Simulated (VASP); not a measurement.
# ScPd3 (Pm-3m) in VASP: relaxation of the atoms with r2SCAN

Aim: the relaxation of the atoms of ScPd3 with r2SCAN.

Program: VASP 6.6.1. These are calculated values, not measurements. Logs are shortened: lines on timing, memory, paths and dates and some standing lists are left out, and cuts for length are marked.

## Step 1: The cell of the first run

The structure is cubic, space group Pm-3m (No. 221). Conventional cell: a = 3.895 Å, b = 3.895 Å, c = 3.895 Å, α = 90.00°, β = 90.00°, γ = 90.00°. Within 3.6 Å of Sc (site symmetry m-3m) lie 12 Pd at 2.75 Å. Pd (site symmetry 4/mmm) has 4 Sc at 2.75 Å and 8 Pd at 2.75 Å within 3.6 Å.

## Step 2: Relaxation of the atoms, r2SCAN

Contents of POSCAR:

```
ScPd3
1.0
    3.8950917500      0.0000000000      0.0000000000
    0.0000000000      3.8950917500      0.0000000000
    0.0000000000      0.0000000000      3.8950917500
Sc Pd
1 3
Direct
    0.0000000000      0.0000000000      0.0000000000
    0.0000000000      0.5000000000      0.5000000000
    0.5000000000      0.0000000000      0.5000000000
    0.5000000000      0.5000000000      0.0000000000
```

Contents of INCAR.step1:

```
  PREC = Accurate
  ENCUT = 520
  ISMEAR = -1
  SIGMA = 0.1
  LREAL = False
  LASPH = True
  NELM = 60
  GGA = PE
  ALGO = Normal
  EDIFF = 1E-4
  LWAVE = True
  LCHARG = False
```

Contents of INCAR.step2:

```
  PREC = Accurate
  ENCUT = 520
  EDIFF = 1E-6
  ISMEAR = -1
  SIGMA = 0.1
  LREAL = False
  LASPH = True
  NELM = 60
  ALGO = Normal
  ISIF = 2
  LWAVE = False
  LCHARG = False
  METAGGA = R2SCAN
  LMIXTAU = True
  IBRION = 2
  NSW = 50
  EDIFFG = -0.01
  ISTART = 1
```

Contents of KPOINTS:

```
Automatic mesh
0
Gamma
  9 9 9
```

Potentials or basis: VASP PAW PBE potentials, release 64 (Sc_sv, Pd).

Started as:

```sh
$ cat potpaw_PBE.64/Sc_sv/POTCAR potpaw_PBE.64/Pd/POTCAR > POTCAR
$ cp INCAR.step1 INCAR
$ mpirun -np 1 vasp_std > vasp.out
$ cp INCAR.step2 INCAR
$ mpirun -np 1 vasp_std > vasp.out
```

OUTCAR:

```text
PREC = Accurate
   ENCUT = 520
   EDIFF = 1E-6
   ISMEAR = -1
   LREAL = False
   LASPH = True
   NELM = 60
   ISIF = 2
   METAGGA = R2SCAN
   IBRION = 2
   NSW = 50
   EDIFFG = -0.01
   ISTART = 1

 ion  position               nearest neighbor table
   1  0.000  0.000  0.000-   2 2.75   3 2.75   4 2.75   2 2.75   3 2.75   2 2.75   4 2.75   2 2.75
                             3 2.75   4 2.75   3 2.75   4 2.75
   2  0.000  0.500  0.500-   1 2.75   3 2.75   4 2.75   1 2.75   4 2.75   1 2.75   3 2.75   1 2.75
                             3 2.75   4 2.75   4 2.75   3 2.75
   3  0.500  0.000  0.500-   1 2.75   2 2.75   4 2.75   1 2.75   4 2.75   2 2.75   4 2.75   4 2.75
                             1 2.75   2 2.75   1 2.75   2 2.75
   4  0.500  0.500  0.000-   1 2.75   2 2.75   3 2.75   2 2.75   3 2.75   1 2.75   3 2.75   3 2.75
                             1 2.75   2 2.75   2 2.75   1 2.75

  LATTYP: Found a simple cubic cell.
 ALAT       =     3.8950917500

  Lattice vectors:

 A1 = (   3.8950917500,   0.0000000000,   0.0000000000)
 A2 = (   0.0000000000,   3.8950917500,   0.0000000000)
 A3 = (   0.0000000000,   0.0000000000,   3.8950917500)

Analysis of symmetry for initial positions (statically):
=====================================================================
 Subroutine PRICEL returns:
 Original cell was already a primitive cell.

 Routine SETGRP: Setting up the symmetry group for a
 simple cubic supercell.

 Subroutine GETGRP returns: Found 48 space group operations
 (whereof 48 operations were pure point group operations)
 out of a pool of 48 trial point group operations.

The static configuration has the point symmetry O_h .

Analysis of symmetry for dynamics (positions and initial velocities):
=====================================================================
 Subroutine PRICEL returns:
 Original cell was already a primitive cell.

 Routine SETGRP: Setting up the symmetry group for a
 simple cubic supercell.

 Subroutine GETGRP returns: Found 48 space group operations
 (whereof 48 operations were pure point group operations)
 out of a pool of 48 trial point group operations.

The dynamic configuration has the point symmetry O_h .

 Subroutine INISYM returns: Found 48 space group operations
 (whereof 48 operations are pure point group operations),
 and found     1 'primitive' translations

----------------------------------------------------------------------------------------

                                     Primitive cell

  volume of cell :      59.0953

  direct lattice vectors                    reciprocal lattice vectors
     3.895091750  0.000000000  0.000000000     0.256733362  0.000000000  0.000000000
     0.000000000  3.895091750  0.000000000     0.000000000  0.256733362  0.000000000
     0.000000000  0.000000000  3.895091750     0.000000000  0.000000000  0.256733362

  length of vectors
     3.895091750  3.895091750  3.895091750     0.256733362  0.256733362  0.256733362

  position of ions in fractional coordinates (direct lattice)
     0.000000000  0.000000000  0.000000000
     0.000000000  0.500000000  0.500000000
     0.500000000  0.000000000  0.500000000
     0.500000000  0.500000000  0.000000000

  ion indices of the primitive-cell ions
   primitive index   ion index
                 1           1
                 2           2
                 3           3
                 4           4

----------------------------------------------------------------------------------------

 KPOINTS: Automatic mesh

Automatic generation of k-mesh.
 Grid dimensions read from file:
 generate k-points for:    9    9    9

 Generating k-lattice:

  Cartesian coordinates                     Fractional coordinates (reciprocal lattice)
     0.028525929  0.000000000  0.000000000     0.111111111  0.000000000  0.000000000
     0.000000000  0.028525929  0.000000000     0.000000000  0.111111111  0.000000000
     0.000000000  0.000000000  0.028525929     0.000000000  0.000000000  0.111111111

  Length of vectors
     0.028525929  0.028525929  0.028525929

  Shift w.r.t. Gamma in fractional coordinates (k-lattice)
     0.000000000  0.000000000  0.000000000

 Subroutine IBZKPT returns following result:
 ===========================================

 Found     35 irreducible k-points:

 Following reciprocal coordinates:
            Coordinates               Weight
  0.000000  0.000000  0.000000      1.000000
  0.111111  0.000000  0.000000      6.000000
  0.222222  0.000000  0.000000      6.000000
  0.333333  0.000000  0.000000      6.000000
  0.444444  0.000000  0.000000      6.000000
  0.111111  0.111111  0.000000     12.000000
[... 16 lines left out ...]
  0.333333  0.333333  0.111111     24.000000
  0.444444  0.333333  0.111111     48.000000
 [... further k-points ...]
   k-points           NKPTS =     35   k-points in BZ     NKDIM =     35   number of bands    NBANDS=     24
   number of dos      NEDOS =    301   number of ions     NIONS =      4
   total plane-waves  NPLWV =  27000
   dimension x,y,z NGX =    30 NGY =   30 NGZ =   30
   dimension x,y,z NGXF=    60 NGYF=   60 NGZF=   60
   ions per type =               1   3
   NGX,Y,Z   is equivalent  to a cutoff of  12.80, 12.80, 12.80 a.u.
   NGXF,Y,Z  is equivalent  to a cutoff of  25.61, 25.61, 25.61 a.u.
 SYSTEM =  unknown system
   PREC   = accura    normal or accurate (medium, high low for compatibility)
   ISTART =      1    job   : 0-new  1-cont  2-samecut
   ICHARG =      0    charge: 1-file 2-atom 10-const
   ISPIN  =      1    spin polarized calculation?
   LNONCOLLINEAR =      F non collinear calculations
   LSORBIT =      F    spin-orbit coupling
   LASPH  =      T    aspherical Exc in radial PAW
   ENCUT  =  520.0 eV  38.22 Ry    6.18 a.u.   7.24  7.24  7.24*2*pi/ulx,y,z
   NELM   =     60;   NELMIN=  2; NELMDL=  0     # of ELM steps
   EDIFF  = 0.1E-05   stopping-criterion for ELM
   LREAL  =      F    real-space projection
   EDIFFG = -.1E-01   stopping-criterion for IOM
   NSW    =     50    number of steps for IOM
   IBRION =      2    ionic relax: 0-MD 1-quasi-New 2-CG
   NFREE  =      1    steps in history (QN), initial steepest desc. (CG)
   ISIF   =      2    stress and relaxation
   ISYM   =      2    0-nonsym 1-usesym 2-fastsym
   POTIM  = 0.5000    time-step for ionic-motion
   TEBEG  =    0.0;   TEEND  =   0.0 temperature during run
   PSTRESS=    0.0 pullay stress
   NELECT =      41.0000    total number of electrons
   NUPDOWN=      -1.0000    fix difference up-down
   EMIN   =  10.00;   EMAX   =-10.00  energy-range for DOS
   EFERMI =   0.00;   METHOD = LEGACY
   ISMEAR =    -1;   SIGMA  =   0.10  broadening in eV -4-tet -1-fermi 0-gaus
   EFERMI_NEDOS =   21; number of points for ismear=-14 and -15
   IALGO  =     38    algorithm
   IMIX   =      4    mixing-type and parameters
     AMIX     =   0.40;   BMIX     =  1.00
     AMIX_MAG =   1.60;   BMIX_MAG =  1.00
  volume/ion in A,a.u.               =      14.77        99.70
  Fermi-wavevector in a.u.,A,eV,Ry     =   1.449278  2.738739 28.577776  2.100407
  Thomas-Fermi vector in A             =   2.567023
   LORBIT       =      0    0 simple, 1 ext, 2 COOP (PROOUT), +10 PAW based schemes
   METAGGA = R2SCAN    functional components
   LHFCALC =     F    Hartree Fock is set to
   AEXX    =    0.0000 exact exchange contribution
   IVDW    =     0    specifies the selected vdW correction
   LEPSILON=     F    determine dielectric tensor
   LRPA    =     F    only Hartree local field effects (RPA)
 conjugate gradient relaxation of ions
 non-spin polarized calculation
  energy-cutoff  :      520.00
  volume of cell :       59.10
 maximum number of plane-waves:      1604
 NGX is ok and might be reduce to    30
   NGX = 15   NGY = 15   NGZ = 15

 number of electron      41.0000018 magnetization

 Free energy of the ion-electron system (eV)
  ---------------------------------------------------
  ext. energy  EPLUGINS =         0.00000000
  ---------------------------------------------------
  free energy    TOTEN  =       -83.60478408 eV

  energy without entropy =      -83.52592196  energy(sigma->0) =      -83.56535302

 E-fermi :   9.3215     XC(G=0): -13.9271

 val. band max:        9.2963666814   @ k =   0.1111   0.1111   0.0000
 cond. band min:       9.3764686204   @ k =   0.3333   0.2222   0.1111
 fundamental gap:      0.0801019390
 Fermi energy:         9.3215467869

 k-point     1 :       0.0000    0.0000    0.0000
  band No.  band energies     occupation
      1     -41.9348      2.00000
      2     -19.6216      2.00000
      3     -19.6216      2.00000
      4     -19.6216      2.00000
      5       2.0248      2.00000
      6       3.6860      2.00000
[... 16 lines left out ...]
     23      12.9378      0.00000
     24      12.9378      0.00000

 k-point     2 :       0.1111    0.0000    0.0000
  band No.  band energies     occupation
      1     -41.9343      2.00000
      2     -19.6285      2.00000
      3     -19.6225      2.00000
      4     -19.6225      2.00000
      5       2.1854      2.00000
      6       3.7764      2.00000
[... 16 lines left out ...]
     23      12.5815      0.00000
     24      12.5815      0.00000

 k-point     3 :       0.2222    0.0000    0.0000
  band No.  band energies     occupation
      1     -41.9332      2.00000
      2     -19.6460      2.00000
      3     -19.6248      2.00000
      4     -19.6248      2.00000
      5       2.6459      2.00000
      6       4.0266      2.00000
[... 16 lines left out ...]
     23      12.0684      0.00000
     24      12.3451      0.00000
[... 514 lines left out ...]
 k-point    23 :       0.3333    0.3333    0.1111
  band No.  band energies     occupation
      1     -41.9299      2.00000
      2     -19.6628      2.00000
      3     -19.6546      2.00000
      4     -19.6351      2.00000
      5       4.1935      2.00000
      6       4.7871      2.00000
[... 16 lines left out ...]
     23      11.5709      0.00000
     24      11.9206      0.00000

 k-point    24 :       0.4444    0.3333    0.1111
  band No.  band energies     occupation
      1     -41.9294      2.00000
      2     -19.6675      2.00000
      3     -19.6567      2.00000
      4     -19.6362      2.00000
      5       4.5360      2.00000
      6       4.9037      2.00000
[... 16 lines left out ...]
     23      11.5728      0.00000
     24      11.7894      0.00000

 [... further k-points ...]

------------------------ aborting loop because EDIFF is reached ----------------------------------------

  FORCE on cell =-STRESS in cart. coord.  units (eV):
  Direction    XX          YY          ZZ          XY          YZ          ZX
  --------------------------------------------------------------------------------------
  -------------------------------------------------------------------------------------
  Total        4.5334103      4.5334103      4.5334103      0.0000000     -0.0000000      0.0000000
  in kB      122.9086734    122.9086734    122.9086734      0.0000000     -0.0000000      0.0000000
  external PRESSURE =     122.9086734 kB  Pullay stress =       0.0000000 kB

 VOLUME and BASIS-vectors are now :
 -----------------------------------------------------------------------------
  energy-cutoff  :      520.00
  volume of cell :       59.10
      direct lattice vectors                 reciprocal lattice vectors
     3.895091750  0.000000000  0.000000000     0.256733362  0.000000000  0.000000000
     0.000000000  3.895091750  0.000000000     0.000000000  0.256733362  0.000000000
     0.000000000  0.000000000  3.895091750     0.000000000  0.000000000  0.256733362

 POSITION                                       TOTAL-FORCE (eV/Angst)
 -----------------------------------------------------------------------------------
      0.00000      0.00000      0.00000         0.000000      0.000000      0.000000
      0.00000      1.94755      1.94755         0.000000      0.000000      0.000000
      1.94755      0.00000      1.94755         0.000000      0.000000      0.000000
      1.94755      1.94755      0.00000         0.000000      0.000000      0.000000
 -----------------------------------------------------------------------------------
    total drift:                                0.000000      0.000000     -0.000000

  FREE ENERGIE OF THE ION-ELECTRON SYSTEM (eV)
  ---------------------------------------------------
  free  energy   TOTEN  =       -83.6047840845 eV

  energy  without entropy=      -83.5259219648  energy(sigma->0) =      -83.56535302

 reached required accuracy - stopping structural energy minimisation
```

It took 5.7 min on 1 thread of Intel Xeon 8259CL, shared host; peak memory 0.2 GiB.

What came out:

| Quantity | Value |
| --- | --- |
| Free energy | -83.6048 eV |
| Pressure after relaxing | 12.3 GPa |

Final structure:
```xyz
4
Lattice="3.8951 0.0000 0.0000 0.0000 3.8951 0.0000 0.0000 0.0000 3.8951" Properties=species:S:1:pos:R:3 pbc="T T T"
Sc    0.0000    0.0000    0.0000
Pd    0.0000    1.9475    1.9475
Pd    1.9475    0.0000    1.9475
Pd    1.9475    1.9475    0.0000
```

Levels at points of the mesh, in eV from the Fermi level:
| k point | band 18 | band 19 | band 20 | band 21 | band 22 | band 23 |
| --- | --- | --- | --- | --- | --- | --- |
| (0.00, 0.00, 0.00) | 0.10 | 0.10 | 0.10 | 3.32 | 3.32 | 3.62 |

Caveat: the relaxation stopped at its first step, so nothing moved; the PAW data sets were made with another functional, which shifts forces and pressure a little.
